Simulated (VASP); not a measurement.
# IrPt (R-3m) in VASP: a series of runs

Runs on IrPt. Level: PBEsol. Tasks: single point.

All numbers are computed with VASP 6.6.1; they aren't measurements. Logs are shortened: lines on timing, memory, paths and dates and some standing lists are left out, and cuts for length are marked.

**1. The cell of the first run**

It takes space group R-3m (No. 166, trigonal). The conventional cell has a = 2.823 Å, b = 2.823 Å, c = 13.137 Å, α = 90.00°, β = 90.00°, γ = 120.00°. Ir (site symmetry -3m) has 6 Pt at 2.73 Å and 6 Ir at 2.82 Å within 3.6 Å. Pt (site symmetry -3m) has 6 Ir at 2.73 Å and 6 Pt at 2.82 Å within 3.6 Å.

**2. Single point, PBEsol**

INCAR reads:

```
PREC = Accurate
ENCUT = 520
EDIFF = 1E-7
ISMEAR = 0
SIGMA = 0.15
LREAL = False
LASPH = True
NELM = 100
ALGO = Fast
ISIF = 2
LWAVE = False
LCHARG = True
GGA = PS
LELF = True
LVHAR = True
NBANDS = 16
```

KPOINTS reads:

```
regular mesh
0
Gamma
  18 18 18
```

POSCAR reads:

```
IrPt
1.0
    1.4115015860      0.8149308206      4.3788904964
   -1.4115015860      0.8149308206      4.3788904964
    0.0000000000     -1.6298616413      4.3788904964
Ir Pt
1 1
Direct
    0.0000000000      0.0000000000      0.0000000000
    0.5000000000      0.5000000000      0.5000000000
```

Potentials or basis: VASP PAW PBE potentials, release 64 (Ir, Pt).

Launch:

```sh
$ cat potpaw_PBE.64/Ir/POTCAR potpaw_PBE.64/Pt/POTCAR > POTCAR
$ mpirun -np 1 vasp_std > vasp.out
```

OUTCAR:

```text
PREC = Accurate
   ENCUT = 520
   EDIFF = 1E-7
   ISMEAR = 0
   LREAL = False
   LASPH = True
   NELM = 100
   ISIF = 2
   GGA = PS

 ion  position               nearest neighbor table
   1  0.000  0.000  0.000-   2 2.73   2 2.73   2 2.73   2 2.73   2 2.73   2 2.73
   2  0.500  0.500  0.500-   1 2.73   1 2.73   1 2.73   1 2.73   1 2.73   1 2.73

  LATTYP: Found a trigonal (rhomboedric) cell.
 ALAT       =     4.6723795810
 COS(alpha) =     0.8174774608

  Lattice vectors:

 A1 = (   1.4115015860,   0.8149308206,   4.3788904964)
 A2 = (  -1.4115015860,   0.8149308206,   4.3788904964)
 A3 = (   0.0000000000,  -1.6298616413,   4.3788904964)

Analysis of symmetry for initial positions (statically):
=====================================================================
 Subroutine PRICEL returns:
 Original cell was already a primitive cell.

 Routine SETGRP: Setting up the symmetry group for a
 trigonal (rhombohedral) supercell.

 Subroutine GETGRP returns: Found 12 space group operations
 (whereof 12 operations were pure point group operations)
 out of a pool of 12 trial point group operations.

The static configuration has the point symmetry D_3d.

Analysis of symmetry for dynamics (positions and initial velocities):
=====================================================================
 Subroutine PRICEL returns:
 Original cell was already a primitive cell.

 Routine SETGRP: Setting up the symmetry group for a
 trigonal (rhombohedral) supercell.

 Subroutine GETGRP returns: Found 12 space group operations
 (whereof 12 operations were pure point group operations)
 out of a pool of 12 trial point group operations.

The dynamic configuration has the point symmetry D_3d.

 Subroutine INISYM returns: Found 12 space group operations
 (whereof 12 operations are pure point group operations),
 and found     1 'primitive' translations

----------------------------------------------------------------------------------------

                                     Primitive cell

  volume of cell :      30.2216

  direct lattice vectors                    reciprocal lattice vectors
     1.411501586  0.814930821  4.378890496     0.354232687  0.204516337  0.076122784
    -1.411501586  0.814930821  4.378890496    -0.354232687  0.204516337  0.076122784
[... 83 lines left out ...]
   ENCUT  =  520.0 eV  38.22 Ry    6.18 a.u.   8.69  8.69  8.69*2*pi/ulx,y,z
   NELM   =    100;   NELMIN=  2; NELMDL= -5     # of ELM steps
   EDIFF  = 0.1E-06   stopping-criterion for ELM
   LREAL  =      F    real-space projection
   EDIFFG = 0.1E-05   stopping-criterion for IOM
   NSW    =      0    number of steps for IOM
   IBRION =     -1    ionic relax: 0-MD 1-quasi-New 2-CG
   NFREE  =      0    steps in history (QN), initial steepest desc. (CG)
   ISIF   =      2    stress and relaxation
   ISYM   =      2    0-nonsym 1-usesym 2-fastsym
   POTIM  = 0.5000    time-step for ionic-motion
   TEBEG  =    0.0;   TEEND  =   0.0 temperature during run
   PSTRESS=    0.0 pullay stress
   NELECT =      19.0000    total number of electrons
   NUPDOWN=      -1.0000    fix difference up-down
   EMIN   =  10.00;   EMAX   =-10.00  energy-range for DOS
   EFERMI =   0.00;   METHOD = LEGACY
   ISMEAR =     0;   SIGMA  =   0.15  broadening in eV -4-tet -1-fermi 0-gaus
   EFERMI_NEDOS =   21; number of points for ismear=-14 and -15
   IALGO  =     68    algorithm
   IMIX   =      4    mixing-type and parameters
     AMIX     =   0.40;   BMIX     =  1.00
     AMIX_MAG =   1.60;   BMIX_MAG =  1.00
  volume/ion in A,a.u.               =      15.11       101.97
  Fermi-wavevector in a.u.,A,eV,Ry     =   1.402448  2.650243 26.760774  1.966861
  Thomas-Fermi vector in A             =   2.525209
   LORBIT       =      0    0 simple, 1 ext, 2 COOP (PROOUT), +10 PAW based schemes
   GGA     = PS    functional components
   LHFCALC =     F    Hartree Fock is set to
   AEXX    =    0.0000 exact exchange contribution
   IVDW    =     0    specifies the selected vdW correction
   LEPSILON=     F    determine dielectric tensor
   LRPA    =     F    only Hartree local field effects (RPA)
 non-spin polarized calculation
 RMM-DIIS sequential band-by-band and
 Gauss-broadening in eV      SIGMA  =   0.15
  energy-cutoff  :      520.00
  volume of cell :       30.22
 maximum number of plane-waves:       829
   NGX = 17   NGY = 17   NGZ = 17

 number of electron      19.0000000 magnetization

 Free energy of the ion-electron system (eV)
  ---------------------------------------------------
  ext. energy  EPLUGINS =         0.00000000
  ---------------------------------------------------
  free energy    TOTEN  =       -16.56010427 eV

  energy without entropy =      -16.53144944  energy(sigma->0) =      -16.54577686

 E-fermi :  10.1243     XC(G=0): -13.6655

 val. band max:       10.1227629122   @ k =  -0.3333   0.3333   0.3333
 cond. band min:      10.1250602996   @ k =  -0.2222  -0.2222   0.1667
 fundamental gap:      0.0022973874
 Fermi energy:        10.1242759869

 k-point     1 :       0.0000    0.0000    0.0000
  band No.  band energies     occupation
      1      -0.2870      2.00000
      2       2.7984      2.00000
      3       6.0380      2.00000
      4       6.0380      2.00000
      5       6.3196      2.00000
      6       6.3196      2.00000
[... 433 lines left out ...]
      3       5.1910      2.00000
      4       5.3998      2.00000
      5       6.6309      2.00000
      6       6.6930      2.00000
[... 8 lines left out ...]
     15      24.7454      0.00000
     16      26.1038      0.00000

 [... further k-points ...]

------------------------ aborting loop because EDIFF is reached ----------------------------------------

  FORCE on cell =-STRESS in cart. coord.  units (eV):
  Direction    XX          YY          ZZ          XY          YZ          ZX
  --------------------------------------------------------------------------------------
  -------------------------------------------------------------------------------------
  Total       -2.8735553     -2.8735553     -0.4596343      0.0000000      0.0000000     -0.0000000
  in kB     -152.3395597   -152.3395597    -24.3671967      0.0000000      0.0000000     -0.0000000
  external PRESSURE =    -109.6821054 kB  Pullay stress =       0.0000000 kB

 VOLUME and BASIS-vectors are now :
 -----------------------------------------------------------------------------
  energy-cutoff  :      520.00
  volume of cell :       30.22
      direct lattice vectors                 reciprocal lattice vectors
     1.411501586  0.814930821  4.378890496     0.354232687  0.204516337  0.076122784
    -1.411501586  0.814930821  4.378890496    -0.354232687  0.204516337  0.076122784
     0.000000000 -1.629861641  4.378890496     0.000000000 -0.409032675  0.076122784

 POSITION                                       TOTAL-FORCE (eV/Angst)
 -----------------------------------------------------------------------------------
      0.00000      0.00000      0.00000         0.000000      0.000000      0.000000
      0.00000     -0.00000      6.56834         0.000000      0.000000     -0.000000
 -----------------------------------------------------------------------------------
    total drift:                                0.000000     -0.000000      0.000000

  FREE ENERGIE OF THE ION-ELECTRON SYSTEM (eV)
  ---------------------------------------------------
  free  energy   TOTEN  =       -16.5601042743 eV

  energy  without entropy=      -16.5314494436  energy(sigma->0) =      -16.54577686
```

It took 4.4 min on 1 thread of Intel Xeon 6975P-C (Granite Rapids), shared host; peak memory 0.48 GiB.

What came out:

* Free energy: -16.5601 eV
* Pressure: -11.0 GPa
* Band gap on the k mesh: zero (an odd number of electrons rules out a gap without spin polarisation)

Stress tensor (GPa, compression positive):
```
-15.23   0.00   0.00
  0.00 -15.23   0.00
  0.00   0.00  -2.44
```

Levels at points of the mesh, in eV from the Fermi level:
```tsv
k point	band 5	band 6	band 7	band 8	band 9	band 10	band 11	band 12	band 13	band 14
(0.00, 0.00, 0.00)	-3.80	-3.80	-3.24	-1.34	-1.34	-0.14	0.61	0.61	6.92	13.63
(0.50, 0.00, 0.00)	-3.89	-3.30	-2.66	-1.76	-0.25	0.86	2.67	3.50	7.39	7.86
(0.50, 0.50, 0.00)	-3.31	-0.76	-0.30	0.32	0.62	0.99	1.11	1.68	5.96	9.23
(0.50, 0.50, 0.50)	-3.58	-3.58	-2.93	-2.93	-1.96	-1.96	-0.93	-0.93	13.87	13.98
```

Caveat: the cell stands under tension; the PAW data sets were made with another functional, which shifts forces and pressure a little; spin-orbit coupling is left out, which moves the levels of the heavy elements.

**3. Single point, PBEsol**

INCAR reads:

```
PREC = Accurate
ENCUT = 520
EDIFF = 1E-6
ISMEAR = 0
SIGMA = 0.15
LREAL = F
LASPH = T
NELM = 60
ALGO = Fast
ISIF = 2
LWAVE = F
LCHARG = F
GGA = PS
NBANDS = 16
```

KPOINTS is that of step 2.

POSCAR reads:

```
IrPt
1.0
    1.3699625076      0.7909482225      4.6484638962
   -1.3699625076      0.7909482225      4.6484638962
    0.0000000000     -1.5818964451      4.6484638961
Ir Pt
1 1
Direct
    0.0000000000      0.0000000000      0.0000000000
    0.5000000000      0.5000000000      0.5000000000
```

Potentials or basis: VASP PAW PBE potentials, release 64 (Ir, Pt).

Launch:

```sh
$ cat potpaw_PBE.64/Ir/POTCAR potpaw_PBE.64/Pt/POTCAR > POTCAR
$ mpirun -np 1 vasp_std > vasp.out
```

Wall time 7.3 min (1 thread of Intel Xeon 6975P-C (Granite Rapids), shared host); peak memory 0.5 GiB.

Results (log left out):

| Property | Result |
| --- | --- |
| Free energy | -16.5484 eV |
| Pressure | -11.0 GPa |
| Band gap on the k mesh | zero (an odd number of electrons rules out a gap without spin polarisation) |

Stress tensor (GPa, compression positive):
```
 -6.40   0.00   0.00
  0.00  -6.40   0.00
  0.00   0.00 -20.21
```

Levels at points of the mesh, in eV from the Fermi level:
```csv
k point,band 5,band 6,band 7,band 8,band 9,band 10,band 11,band 12,band 13,band 14
"(0.00, 0.00, 0.00)",-3.93,-3.40,-3.40,-1.43,-1.43,-0.97,0.42,0.42,5.60,14.32
"(0.50, 0.00, 0.00)",-3.72,-3.16,-2.38,-1.42,0.09,1.34,3.01,3.68,7.19,7.77
"(0.50, 0.50, 0.00)",-3.56,-0.51,0.04,0.09,0.46,0.93,1.38,1.66,6.34,9.23
"(0.50, 0.50, 0.50)",-3.70,-3.70,-2.95,-2.95,-1.61,-1.61,-0.51,-0.51,12.49,12.81
```

Caveat: the cell stands under tension; the PAW data sets were made with another functional, which shifts forces and pressure a little; spin-orbit coupling is left out, which moves the levels of the heavy elements.
